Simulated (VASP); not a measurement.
# RPA total energies of CaF2 (Fluorite), part 2 of 2

Wanted: where the RPA puts the energy minimum of CaF2 (Fluorite). The scan starts from a database cell, scaled to the smallest volume of the series. The cell is of the fluorite type, one of the forms listed for this formula. The start is a cell from a database of measured crystal structures.

VASP 6.6.1, plane waves and PAW; the level of theory is named at each step.

So far. Step 25 (Empty bands, volume ratio 1.03): WAVECAR now holds 1632 bands for 24 electrons. Step 26 (RPA correlation, volume ratio 1.03): Extrapolated by the program to an infinite response cutoff, the correlation energy is -10.689 eV an atom, +5 meV against the point before. With exact exchange the total is -24.6690 eV an atom.

## (27) Comparison: r2SCAN, volume ratio 1.03

This step: r2SCAN; plane waves and PAW (Ca_sv_GW, F_GW) (VASP 6.6.1).

The input, INCAR:

```
SYSTEM = CaF2
PREC = Accurate
ENCUT = 660
EDIFF = 1E-06
NELM = 100
ISMEAR = 0
SIGMA = 0.05
LREAL = .FALSE.
ALGO = Normal
METAGGA = R2SCAN
LASPH = .TRUE.
NBANDS = 18
LWAVE = .FALSE.
LCHARG = .FALSE.
KPAR = 8
```

The input, POSCAR:

```
CaF2
1.0
    0.0000000000      2.7580413626      2.7580413626
    2.7580413626      0.0000000000      2.7580413626
    2.7580413626      2.7580413626      0.0000000000
Ca F
1 2
Direct
    0.0000000000      0.0000000000      0.0000000000
    0.7500000000      0.7500000000      0.7500000000
    0.2500000000      0.2500000000      0.2500000000
```

The input, KPOINTS:

```
Automatic mesh
0
Gamma
4 4 4
0 0 0
```

Potentials, in the order of the species: Ca_sv_GW and F_GW (PBE family, release 64).

Command:

```bash
mpirun -np 8 vasp_std
```

It took 15 s on 8 MPI ranks of Intel Xeon 6975P-C (Granite Rapids), shared host; peak memory 1.8 GiB.

Its energy is -10.3073 eV an atom, on a zero of its own.

## (28) Orbitals for comparison: HSE06, volume ratio 1.03

This step: PBE; plane waves and PAW (Ca_sv_GW, F_GW) (VASP 6.6.1).

The input, INCAR:

```
SYSTEM = CaF2
PREC = Accurate
ENCUT = 660
EDIFF = 1E-05
NELM = 100
ISMEAR = 0
SIGMA = 0.05
LREAL = .FALSE.
ALGO = Normal
GGA = PE
NBANDS = 18
LORBIT = 11
LWAVE = .TRUE.
LCHARG = .FALSE.
KPAR = 8
```

POSCAR is that of step 27.

KPOINTS is that of step 27.

Command:

```bash
mpirun -np 8 vasp_std
```

It took 3.8 s on 8 MPI ranks; peak memory 1.6 GiB.

The run ends at a pressure of -0.52 GPa.

## (29) Comparison: HSE06, volume ratio 1.03

This step: HSE06; plane waves and PAW (Ca_sv_GW, F_GW) (VASP 6.6.1).

The input, INCAR:

```
SYSTEM = CaF2
PREC = Accurate
ENCUT = 660
EDIFF = 1E-06
NELM = 100
ISMEAR = 0
SIGMA = 0.05
LREAL = .FALSE.
ALGO = Normal
LHFCALC = .TRUE.
AEXX = 0.25
GGA = PE
HFSCREEN = 0.2
LASPH = .TRUE.
NBANDS = 18
PRECFOCK = Fast
LWAVE = .FALSE.
LCHARG = .FALSE.
KPAR = 8
```

POSCAR is that of step 28.

KPOINTS is that of step 28.

The WAVECAR or CHGCAR of an earlier step is read.

Command:

```bash
mpirun -np 8 vasp_std
```

It took 35 s on 8 MPI ranks; peak memory 2.3 GiB; 4.6 min of CPU time.

Its energy is -8.8478 eV an atom, on a zero of its own.

## (30) Orbitals, volume ratio 1.06

This step: PBE; plane waves and PAW (Ca_sv_GW, F_GW) (VASP 6.6.1).

The same chain follows at a volume ratio of 1.06.

The input, INCAR:

```
SYSTEM = CaF2
PREC = Accurate
ENCUT = 660
EDIFF = 1E-08
NELM = 100
ISMEAR = 0
SIGMA = 0.05
LREAL = .FALSE.
ALGO = Normal
GGA = PE
NBANDS = 18
LORBIT = 11
LWAVE = .TRUE.
LCHARG = .FALSE.
KPAR = 8
```

The input, POSCAR:

```
CaF2
1.0
    0.0000000000      2.7845626180      2.7845626180
    2.7845626180      0.0000000000      2.7845626180
    2.7845626180      2.7845626180      0.0000000000
Ca F
1 2
Direct
    0.0000000000      0.0000000000      0.0000000000
    0.7500000000      0.7500000000      0.7500000000
    0.2500000000      0.2500000000      0.2500000000
```

KPOINTS is that of step 29.

Command:

```bash
mpirun -np 8 vasp_std
```

Elapsed: 4.6 s, on 8 MPI ranks; peak memory 1.6 GiB.

The run ends at a pressure of -2.62 GPa.

## (31) Exact exchange, volume ratio 1.06

This step: Hartree-Fock energy on PBE orbitals; plane waves and PAW (Ca_sv_GW, F_GW) (VASP 6.6.1).

The input, INCAR:

```
SYSTEM = CaF2
PREC = Accurate
ENCUT = 660
ISMEAR = 0
SIGMA = 0.05
LREAL = .FALSE.
GGA = PE
NBANDS = 18
ALGO = Eigenval
NELM = 1
LHFCALC = .TRUE.
AEXX = 1
ALDAC = 0
AGGAC = 0
PRECFOCK = Normal
LWAVE = .FALSE.
LCHARG = .FALSE.
```

POSCAR is that of step 30.

KPOINTS is that of step 30.

The WAVECAR or CHGCAR of an earlier step is read.

Command:

```bash
mpirun -np 8 vasp_std
```

Wall time 26 s (8 MPI ranks); peak memory 1.1 GiB; 3.3 min of CPU time.

The Hartree-Fock energy on these orbitals is -13.9779 eV an atom.

## (32) Empty bands, volume ratio 1.06

This step: PBE; plane waves and PAW (Ca_sv_GW, F_GW) (VASP 6.6.1).

The input, INCAR:

```
SYSTEM = CaF2
PREC = Accurate
ENCUT = 660
ISMEAR = 0
SIGMA = 0.05
LREAL = .FALSE.
GGA = PE
NBANDS = 1680
ALGO = Exact
NELM = 1
LWAVE = .TRUE.
LCHARG = .FALSE.
LOPTICS = .TRUE.
NEDOS = 1000
CSHIFT = 0.1
```

POSCAR is that of step 31.

KPOINTS is that of step 31.

Command:

```bash
mpirun -np 8 vasp_std
```

Run time: 15 s. Hardware: 8 MPI ranks; peak memory 2 GiB; 2 min of CPU time.

WAVECAR now holds 1680 bands for 24 electrons.

## (33) RPA correlation, volume ratio 1.06

This step: RPA correlation on PBE orbitals; plane waves and PAW (Ca_sv_GW, F_GW) (VASP 6.6.1).

The input, INCAR:

```
SYSTEM = CaF2
PREC = Accurate
ENCUT = 660
ISMEAR = 0
SIGMA = 0.05
LREAL = .FALSE.
GGA = PE
NBANDS = 1680
ALGO = ACFDT
ENCUTGW = 200
NOMEGA = 12
PRECFOCK = Fast
LWAVE = .FALSE.
LCHARG = .FALSE.
```

POSCAR is that of step 32.

KPOINTS is that of step 32.

Command:

```bash
mpirun -np 8 vasp_std
```

It took 5.2 min on 8 MPI ranks; peak memory 4.6 GiB.

Extrapolated by the program to an infinite response cutoff, the correlation energy is -10.684 eV an atom, +5 meV against the point before. With exact exchange the total is -24.6616 eV an atom.

## (34) Comparison: r2SCAN, volume ratio 1.06

This step: r2SCAN; plane waves and PAW (Ca_sv_GW, F_GW) (VASP 6.6.1).

The input, INCAR:

```
SYSTEM = CaF2
PREC = Accurate
ENCUT = 660
EDIFF = 1E-06
NELM = 100
ISMEAR = 0
SIGMA = 0.05
LREAL = .FALSE.
ALGO = Normal
METAGGA = R2SCAN
LASPH = .TRUE.
NBANDS = 18
LWAVE = .FALSE.
LCHARG = .FALSE.
KPAR = 8
```

POSCAR is that of step 33.

KPOINTS is that of step 33.

Command:

```bash
mpirun -np 8 vasp_std
```

The job ended after 11 s (8 MPI ranks; peak memory 1.7 GiB; 82 s of CPU time).

Its energy is -10.2956 eV an atom, on a zero of its own.

## (35) Orbitals for comparison: HSE06, volume ratio 1.06

This step: PBE; plane waves and PAW (Ca_sv_GW, F_GW) (VASP 6.6.1).

The input, INCAR:

```
SYSTEM = CaF2
PREC = Accurate
ENCUT = 660
EDIFF = 1E-05
NELM = 100
ISMEAR = 0
SIGMA = 0.05
LREAL = .FALSE.
ALGO = Normal
GGA = PE
NBANDS = 18
LORBIT = 11
LWAVE = .TRUE.
LCHARG = .FALSE.
KPAR = 8
```

POSCAR is that of step 34.

KPOINTS is that of step 34.

Command:

```bash
mpirun -np 8 vasp_std
```

Run time: 3.4 s. Hardware: 8 MPI ranks; peak memory 1.6 GiB.

The run ends at a pressure of -2.55 GPa.

## (36) Comparison: HSE06, volume ratio 1.06

This step: HSE06; plane waves and PAW (Ca_sv_GW, F_GW) (VASP 6.6.1).

The input, INCAR:

```
SYSTEM = CaF2
PREC = Accurate
ENCUT = 660
EDIFF = 1E-06
NELM = 100
ISMEAR = 0
SIGMA = 0.05
LREAL = .FALSE.
ALGO = Normal
LHFCALC = .TRUE.
AEXX = 0.25
GGA = PE
HFSCREEN = 0.2
LASPH = .TRUE.
NBANDS = 18
PRECFOCK = Fast
LWAVE = .FALSE.
LCHARG = .FALSE.
KPAR = 8
```

POSCAR is that of step 35.

KPOINTS is that of step 35.

The WAVECAR or CHGCAR of an earlier step is read.

Command:

```bash
mpirun -np 8 vasp_std
```

The job ended after 34 s (8 MPI ranks; peak memory 2.3 GiB; 4.2 min of CPU time).

Its energy is -8.8396 eV an atom, on a zero of its own.

## (37) Summary

This step: exact exchange and RPA correlation on PBE orbitals, beside r2SCAN, beside HSE06; plane waves and PAW (VASP 6.6.1).

This step runs nothing: it gathers the runs above.

Numbers from this step:

* equilibrium volume, EXX+RPA: 13.74 Å³/atom
* bulk modulus: 93.06 GPa

The energy above the lowest point by volume; values in meV/atom:

```
volume (Å³/atom)   PBE   EXX  EXX+RPA  r2SCAN  HSE06
          12.764  27.6  35.3     20.3    8.26   15.3
          13.172  10.9  15.2     6.67   0.289   3.78
          13.579  2.20  3.94        0       0      0
          13.987     0     0     1.06    6.03   2.56
          14.394  3.62  2.57     8.46    17.7   10.8
```

Cost is wall time times ranks on a shared host; the EXX and RPA rows hold the orbitals run too, the hybrid row not its starting run, and runs of a few seconds are mostly start-up. Fits of the equation of state:

```
  level  V0 (Å³/atom)  B0 (GPa)  fit error (meV/atom)  minimum inside the series  cost a point (core minutes)
    PBE         13.92     78.56               0.02442                        yes                         0.48
    EXX         14.02     85.32               0.02693                        yes                         3.25
EXX+RPA         13.74     93.06                0.1132                        yes                        40.16
 r2SCAN         13.39     89.62               0.02682                        yes                          1.4
  HSE06         13.61     84.06               0.02582                        yes                         4.08
```

## (38) Results

| Item | Value |
| --- | --- |
| PBE | V0 13.92 Å³/atom, B0 78.6 GPa |
| EXX | V0 14.02 Å³/atom, B0 85.3 GPa |
| EXX+RPA | V0 13.74 Å³/atom, B0 93.1 GPa |
| r2SCAN | V0 13.39 Å³/atom, B0 89.6 GPa |
| HSE06 | V0 13.61 Å³/atom, B0 84.1 GPa |

Exact exchange with RPA correlation puts the minimum at 13.74 Å³ an atom, with a bulk modulus of 93.1 GPa. PBE puts the volume 1.4 % above EXX+RPA, at roughly 1/84 of its cost. r2SCAN puts the volume 2.5 % below EXX+RPA, at roughly 1/29 of its cost. HSE06 puts the volume 0.96 % below EXX+RPA, at roughly 1/10 of its cost. Correlation shrinks the exact-exchange volume by 2.0 %. Mesh, ENCUT and response cutoff weren't varied, and the extrapolation in the response cutoff changes with the volume, so small differences in volume between the levels aren't resolved. Exact exchange and correlation are taken on one coarse mesh and aren't self-consistent; the correlation energy is extrapolated in the response cutoff by the program, which at the first volume adds -1958 meV an atom to the value at the highest cutoff and varies with the volume; a small fit error says nothing about that part. NBANDS follows the largest plane-wave count of any k point, which rises in steps with the volume. The cheaper functionals share the mesh, and the fits are third-order Birch-Murnaghan curves. Not tabulated here, as repeats of values shown or as unfit to read for their mesh, reference level or band range: eps2 curves (empty bands); eps1 curves and static values (empty bands); gaps (empty bands).

[Lines on the potential files, build, host, timing and source positions are cut from VASP's logs without a mark.]

[Logs are printed without paths, hosts, clocks, repeated set-up lines and the standing remarks that a program may print on its own settings, such as how far it seeks lower states.]

[Hosts, paths, dates, database ids (printed as entryN), source tags and the programs' standing remarks are cut or masked in the printed files.]

[Pressures printed for these runs are not shown converged in the cutoff: they can be off by several GPa and have the wrong sign.]
